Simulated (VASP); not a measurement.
# What spin-orbit coupling changes in AgO

What does spin-orbit coupling change in AgO, and what does it cost? All runs use r2SCAN. Left out of this account: 1 further run (fields: a reference on another mesh). The start is a cell from a database of measured crystal structures.

Method: r2SCAN; plane waves and PAW (Ag, O), in the first sound run; inputs show where later runs differ, in VASP 6.6.1.

## (1) The structure

The structure is monoclinic, space group C2/c (No. 15). Conventional cell: a = 5.852 Å, b = 3.478 Å, c = 5.495 Å, α = 90.00°, β = 107.50°, γ = 90.00°. Ag has 4 O at 2.04 to 2.36 Å nearest. O has 4 Ag at 2.04 to 2.36 Å nearest. Farther neighbours and most contacts between anions are not listed.

Structure file:

```cif
data_structure
_symmetry_space_group_name_H-M 'P 1'
_symmetry_Int_Tables_number 1
_cell_length_a 3.4038
_cell_length_b 3.4038
_cell_length_c 5.4950
_cell_angle_alpha 104.981
_cell_angle_beta 104.981
_cell_angle_gamma 61.448
_cell_volume 53.33
loop_
_atom_site_label
_atom_site_type_symbol
_atom_site_fract_x
_atom_site_fract_y
_atom_site_fract_z
_atom_site_occupancy
Ag1 Ag 0.00000 0.50000 0.00000 1
Ag2 Ag 0.50000 0.00000 0.50000 1
O3 O 0.91600 0.08400 0.25000 1
O4 O 0.08400 0.91600 0.75000 1
```

## (2) Band structure (r2SCAN)

Levels along the symmetry lines show where the bands peak and cross; KPOINTS_OPT computes them in the converged potential. r2SCAN adds the kinetic-energy density, costs more than a GGA and is run with LASPH.

Contents of INCAR:

```
SYSTEM = AgO
PREC = Accurate
ENCUT = 520
EDIFF = 1E-06
NELM = 100
ISMEAR = -1
SIGMA = 0.05
LREAL = .FALSE.
ALGO = Normal
METAGGA = R2SCAN
LASPH = .TRUE.
NBANDS = 31
LORBIT = 11
LWAVE = .FALSE.
LCHARG = .FALSE.
KPAR = 4
```

Contents of POSCAR:

```
AgO
1.0
    2.9260000000     -1.7390000000      0.0000000000
    2.9260000000      1.7390000000      0.0000000000
   -1.6523783683      0.0000000000      5.2406746444
Ag O
2 2
Direct
    0.0000000000      0.5000000000      0.0000000000
    0.5000000000      0.0000000000      0.5000000000
    0.9160000000      0.0840000000      0.2500000000
    0.0840000000      0.9160000000      0.7500000000
```

Contents of KPOINTS:

```
Automatic mesh
0
Gamma
9 9 5
0 0 0
```

Contents of KPOINTS_OPT:

```
Line mode
16
Line-mode
Reciprocal
  0.00000000   0.00000000   0.00000000 GAMMA
  0.50000000   0.50000000  -1.00000000 Y

  0.50000000   0.50000000  -1.00000000 Y
  0.40262529   0.40262529  -1.16264899 F

  0.40262529   0.40262529  -1.16264899 F
  0.50000000   0.50000000  -0.50000000 L

  0.50000000   0.50000000  -0.50000000 L
  0.68400580   0.31599420  -0.50000000 I

  0.31599420  -0.31599420   0.50000000 I1
  0.00000000   0.00000000   0.50000000 Z

  0.00000000   0.00000000   0.50000000 Z
  0.59737471   0.59737471   0.16264899 F1

  0.50000000   0.50000000  -1.00000000 Y
  0.60498696   0.39501304  -1.00000000 X1

  0.39501304  -0.39501304   0.00000000 X
  0.00000000   0.00000000   0.00000000 GAMMA

  0.00000000   0.00000000   0.00000000 GAMMA
  0.50000000   0.00000000  -0.50000000 N

  0.50000000   0.00000000   0.00000000 M
  0.00000000   0.00000000   0.00000000 GAMMA
```

PAW data sets: Ag and O (PBE family, release 64).

Launch:

```
$ mpirun -np 4 vasp_std
```

The program printed:

```text
[banner, memory and clock lines left out]
running    4 mpi-ranks, on    1 nodes
 distrk:  each k-point on    1 cores,    4 groups
 distr:  one band on    1 cores,    1 groups

 POSCAR found type information on POSCAR AgO
 POSCAR found :  2 types and       4 ions
|                                                                             |
|               ----> ADVICE to this user running VASP <----                  |
|                                                                             |
|     You enforced a specific xc type in the INCAR file but a different       |
|     [... a line on the potential file left out ...]
|     I HOPE YOU KNOW WHAT YOU ARE DOING!                                     |
|                                                                             |

 LDA part: xc-table for (None), standard interpolation
 POSCAR, INCAR and KPOINTS ok, starting setup
 FFT: planning ... GRIDC
 FFT: planning ... GRID_SOFT
 FFT: planning ... GRID
 WAVECAR not read
 entering main loop
       N       E                     dE             d eps       ncg     rms          rms(c)
DAV:   1     0.190434091922E+03    0.19043E+03   -0.17846E+04  7130   0.112E+03
DAV:   2    -0.587805727443E+02   -0.24921E+03   -0.22980E+03  7998   0.289E+02
DAV:   3    -0.702048221010E+02   -0.11424E+02   -0.11272E+02  8496   0.652E+01
DAV:   4    -0.702655256839E+02   -0.60704E-01   -0.60693E-01  7991   0.484E+00
DAV:   5    -0.702660565000E+02   -0.53082E-03   -0.53081E-03  8607   0.471E-01    0.185E+01
DAV:   6    -0.556443940534E+02    0.14622E+02   -0.15175E+01  7956   0.455E+01    0.185E+01
DAV:   7    -0.550781922713E+02    0.56620E+00   -0.22201E+00  7641   0.146E+01    0.969E+00
DAV:   8    -0.550546027997E+02    0.23589E-01   -0.46819E-01  8173   0.769E+00    0.163E+00
DAV:   9    -0.550218539510E+02    0.32749E-01   -0.70924E-02  8362   0.342E+00    0.480E-01
DAV:  10    -0.550222806783E+02   -0.42673E-03   -0.96671E-03  8264   0.616E-01    0.309E-01
DAV:  11    -0.550224605546E+02   -0.17988E-03   -0.80640E-04  8040   0.271E-01    0.205E-01
DAV:  12    -0.550223050477E+02    0.15551E-03   -0.18456E-04  8005   0.168E-01    0.308E-02
DAV:  13    -0.550222937675E+02    0.11280E-04   -0.99509E-05  8502   0.635E-02    0.193E-02
DAV:  14    -0.550222923545E+02    0.14131E-05   -0.24765E-06  7525   0.107E-02    0.455E-03
DAV:  15    -0.550222918294E+02    0.52505E-06   -0.31486E-07  4524   0.572E-03
   1 F= -.55022292E+02 E0= -.55014772E+02  d E =-.150404E-01
 Start KPOINTS_OPT (optional k-point list driver)
k-point batch [1-115\160]
       N       E                     dE             ncg
DAV:   1     0.284037815065E+05   -0.95934E+05     7130
DAV:   2     0.103598745409E+03   -0.28300E+05     8033
DAV:   3    -0.110250238223E+04   -0.12061E+04     8370
DAV:   4    -0.110958901082E+04   -0.70866E+01     8125
DAV:   5    -0.110967859580E+04   -0.89585E-01     8524
DAV:   6    -0.110968064538E+04   -0.20496E-02     8539
DAV:   7    -0.110968069938E+04   -0.54004E-04     8387
DAV:   8    -0.110968070066E+04   -0.12846E-05     5406
DAV:   9    -0.110968070091E+04   -0.24704E-06     5455
k-point batch [116-160\160]
       N       E                     dE             ncg
DAV:   1     0.879289638106E+05   -0.17485E+05     2790
DAV:   2     0.768950880260E+05   -0.11034E+05     3105
DAV:   3     0.764176311029E+05   -0.47746E+03     3315
DAV:   4     0.764148664845E+05   -0.27646E+01     3149
DAV:   5     0.764148317342E+05   -0.34750E-01     3343
DAV:   6     0.764148309391E+05   -0.79507E-03     3377
DAV:   7     0.764148309180E+05   -0.21156E-04     3317
DAV:   8     0.764148309175E+05   -0.51700E-06     2149
```

It took 2.4 min on 4 MPI ranks of Intel Xeon 6975P-C (Granite Rapids), shared host; peak memory 1.5 GiB.

Lines that name or quote the potential files are left out of all logs, and their timing lines are given in words.

Parts of OUTCAR (step 2):

```text
ion  position               nearest neighbor table
   1  0.000  0.500  0.000-   3 2.04   4 2.04   4 2.36   3 2.36   2 3.25   2 3.25   2 3.25   2 3.25
                             2 3.36   2 3.36
   2  0.500  0.000  0.500-   4 2.04   3 2.04   4 2.36   3 2.36   1 3.25   1 3.25   1 3.25   1 3.25
                             1 3.36   1 3.36
   3  0.916  0.084  0.250-   2 2.04   1 2.04   2 2.36   1 2.36
   4  0.084  0.916  0.750-   1 2.04   2 2.04   2 2.36   1 2.36

  LATTYP: Found a base centered monoclinic cell.
 ALAT       =     5.8520000000
 B/A-ratio  =     0.5943267259
 C/A-ratio  =     0.9389952153
 COS(beta)  =    -0.3007057995

 Subroutine GETGRP returns: Found  4 space group operations
 (whereof  2 operations were pure point group operations)

The static configuration has the point symmetry S_2 .
 The point group associated with its full space group is C_2h.

 Found    115 irreducible k-points:

   k-points           NKPTS =    115   k-points in BZ     NKDIM =    115   number of bands    NBANDS=     31

   dimension x,y,z NGX =    28 NGY =   28 NGZ =   42
   dimension x,y,z NGXF=    56 NGYF=   56 NGZF=   84

   ENCUT  =  520.0 eV  38.22 Ry    6.18 a.u.   6.33  6.33 10.22*2*pi/ulx,y,z

   NELECT =      34.0000    total number of electrons

 k-points in reciprocal lattice and weights: Automatic mesh
   0.00000000  0.00000000  0.00000000       0.002
   0.11111111  0.00000000 -0.00000000       0.010
   0.22222222 -0.00000000 -0.00000000       0.010
   0.33333333  0.00000000 -0.00000000       0.010
   0.44444444 -0.00000000 -0.00000000       0.010
   0.11111111  0.11111111 -0.00000000       0.005
   0.22222222  0.11111111 -0.00000000       0.010
   0.33333333  0.11111111  0.00000000       0.010
   0.44444444  0.11111111 -0.00000000       0.010
[...]
-0.11111111 -0.22222222  0.40000000       0.010
  -0.11111111 -0.11111111  0.40000000       0.005

 average (electrostatic) potential at core
       1 -78.2657       2 -78.2657       3 -73.7627       4 -73.7627

 E-fermi :   5.1660

 k-point     1 :       0.0000    0.0000    0.0000
  band No.  band energies     occupation
    ...
     13       2.1989      2.00000
     14       2.5169      2.00000
     15       3.2828      2.00000
     16       3.7022      2.00000
     17       4.9907      1.94170
     18       6.2029      0.00000
     19       7.1410      0.00000
     20      10.7953      0.00000
     21      13.9897      0.00000
     22      18.4928      0.00000
    ...

 k-point     2 :       0.1111    0.0000   -0.0000
  band No.  band energies     occupation
    ...
     13       2.3663      2.00000
     14       2.7082      2.00000
     15       3.2034      2.00000
     16       3.8208      2.00000
     17       4.9774      1.95504
     18       6.0997      0.00000
     19       7.4589      0.00000
     20      11.2928      0.00000
     21      13.8220      0.00000
     22      17.2320      0.00000
    ...

 k-point     3 :       0.2222   -0.0000   -0.0000
  band No.  band energies     occupation
    ...
     13       2.3964      2.00000
     14       3.0734      2.00000
     15       3.1637      2.00000
     16       3.8210      2.00000
     17       4.8488      1.99649
     18       5.9174      0.00000
     19       8.4605      0.00000
     20      12.4154      0.00000
     21      13.4158      0.00000
     22      15.1972      0.00000
    ...

  Total       -2.2548163      0.9653142      1.2802130      0.0000000      0.0000000      2.3512395
  in kB      -67.7377323     28.9993440     38.4593307      0.0000000      0.0000000     70.6344151
  external PRESSURE =      -0.0930192 kB  Pullay stress =       0.0000000 kB

  energy-cutoff  :      520.00
  volume of cell :       53.33
      direct lattice vectors                 reciprocal lattice vectors
     2.926000000 -1.739000000  0.000000000     0.170881750 -0.287521564  0.053878809
     2.926000000  1.739000000  0.000000000     0.170881750  0.287521564  0.053878809
    -1.652378368  0.000000000  5.240674644     0.000000000  0.000000000  0.190815127

 POSITION                                       TOTAL-FORCE (eV/Angst)
 -----------------------------------------------------------------------------------
      1.46300      0.86950      0.00000         0.000000      0.000000      0.000000
      0.63681     -0.86950      2.62034         0.000000     -0.000000      0.000000
      2.51291     -1.44685      1.31017        -0.000000      0.710230      0.000000
      1.68672      1.44685      3.93051         0.000000     -0.710230      0.000000
 -----------------------------------------------------------------------------------
    total drift:                               -0.000000      0.000000      0.000000

  FREE ENERGIE OF THE ION-ELECTRON SYSTEM (eV)
  ---------------------------------------------------
  free  energy   TOTEN  =       -55.0222918294 eV

  energy  without entropy=      -55.0072514050  energy(sigma->0) =      -55.01477162

 total charge
# of ion       s       p       d       tot
------------------------------------------
    1        0.367   0.305   9.105   9.777
    2        0.367   0.305   9.105   9.777
    3        1.590   3.318   0.000   4.909
    4        1.590   3.318   0.000   4.909
--------------------------------------------------
tot          3.915   7.246  18.210  29.372

[... 3 further parts left out ...]
```

Spin-orbit coupling is off here; it would split degenerate levels. The path was typed for another setting of this lattice: F, F1, X, X1 and Y lie outside the first zone, so these labels don't mark the standard points and true extrema may be missed. The PAW data sets were made with PBE, which is usual practice but a small mismatch for other functionals.

This step gave:

| Quantity | Value |
| --- | --- |
| SCF cycles | 15 |
| electrons | 34 |
| bands | 31 |
| irreducible k-points | 115 |
| symmetry operations | 4 |
| free energy (TOTEN) | -55.0223 eV |
| energy at zero smearing | -55.0148 eV |
| Fermi energy | 5.166 eV |
| pressure | -0.009302 GPa |
| metallic | yes |

Electronic bands along the path, in eV, zero at the Fermi level; # counts the bands kept:

```tsv
point	#12	#13	#14	#15	#16	#17	#18
Γ	-2.65	-1.88	-1.46	-0.18	1.04	1.98	5.63
0.47 of the way	-2.30	-2.15	-1.48	-1.06	0.58	4.06	6.08
Y	-2.74	-2.73	-1.84	-0.13	0.66	4.80	7.11
0.53 of the way	-2.41	-2.31	-1.93	-0.27	0.61	4.88	7.30
F	-2.30	-1.83	-1.80	-0.58	0.51	4.91	7.74
0.53 of the way	-2.50	-2.43	-1.87	-0.10	0.29	5.17	6.55
L	-2.31	-1.50	-1.50	-0.49	-0.49	6.36	6.36
0.53 of the way	-2.32	-1.73	-1.73	-0.37	-0.37	6.88	6.88
I	-2.19	-1.65	-1.65	-0.42	-0.42	7.09	7.09
jump to I1	-2.19	-1.65	-1.65	-0.42	-0.42	7.09	7.09
0.53 of the way	-2.18	-1.58	-1.58	-0.18	-0.18	5.18	5.18
Z	-2.42	-1.62	-1.62	0.28	0.28	3.94	3.94
0.47 of the way	-2.32	-2.00	-1.68	-0.86	0.35	5.08	5.48
F1	-2.30	-1.83	-1.80	-0.58	0.51	4.91	7.74
jump to Y	-2.74	-2.73	-1.84	-0.13	0.66	4.80	7.11
0.53 of the way	-2.84	-2.28	-1.80	-0.43	0.65	5.22	7.28
X1	-2.59	-1.95	-1.68	-0.97	0.66	6.04	7.70
jump to X	-2.59	-1.95	-1.68	-0.97	0.66	6.04	7.70
0.53 of the way	-2.61	-1.93	-1.16	-0.83	1.04	4.25	7.87
Γ	-2.65	-1.88	-1.46	-0.18	1.04	1.98	5.63
0.53 of the way	-2.53	-2.06	-1.24	-0.11	0.49	3.75	6.83
N	-2.98	-2.82	-1.79	0.14	0.74	5.65	7.31
jump to M	-2.00	-1.59	-1.50	-0.21	0.23	5.56	6.71
0.47 of the way	-2.00	-1.92	-1.45	-0.32	0.67	3.79	7.61
Γ	-2.65	-1.88	-1.46	-0.18	1.04	1.98	5.63
```

Of the projections kept (Ag, O), the largest for each band there; the rest of the weight can lie on other orbitals:

```tsv
point	#12	#13	#14	#15	#16	#17	#18
Γ	O 0.94	O 0.98	Ag 0.81	O 0.51	O 0.51	Ag 0.66	Ag 0.82
Y	Ag 0.90	O 0.93	Ag 0.85	Ag 0.58	O 0.58	Ag 0.86	Ag 0.92
F	Ag 0.77	O 0.52	Ag 0.66	Ag 0.58	O 0.56	Ag 0.63	Ag 0.83
L	Ag 0.83	Ag 0.50	Ag 0.50	Ag 0.59	Ag 0.59	Ag 0.66	Ag 0.66
I	Ag 0.72	Ag 0.62	Ag 0.62	Ag 0.62	Ag 0.62	Ag 0.67	Ag 0.67
I1	Ag 0.72	Ag 0.62	Ag 0.62	Ag 0.62	Ag 0.62	Ag 0.67	Ag 0.67
```

Force by atom:

```tsv
atom	x (eV/Å)	y (eV/Å)	z (eV/Å)	size
Ag1	0.000	0.000	0.000	0.000
Ag2	0.000	0.000	0.000	0.000
O3	0.000	0.710	0.000	0.710
O4	0.000	-0.710	0.000	0.710
```

There is no gap at this level.

(Continued in part 2 of 3.)

[Lines on the potential files, build, host, timing and source positions are cut from VASP's logs without a mark.]

[Logs are printed without paths, hosts, clocks, repeated set-up lines and the standing remarks that a program may print on its own settings, such as how far it seeks lower states.]

[Hosts, paths, dates, database ids (printed as entryN), source tags and the programs' standing remarks are cut or masked in the printed files.]

[A measured line is paired with the nearest computed mode of its activity, which favours agreement.]

[In band tables of VASP the shares of atoms and orbitals are scaled to a sum of 1 inside the atoms' spheres.]
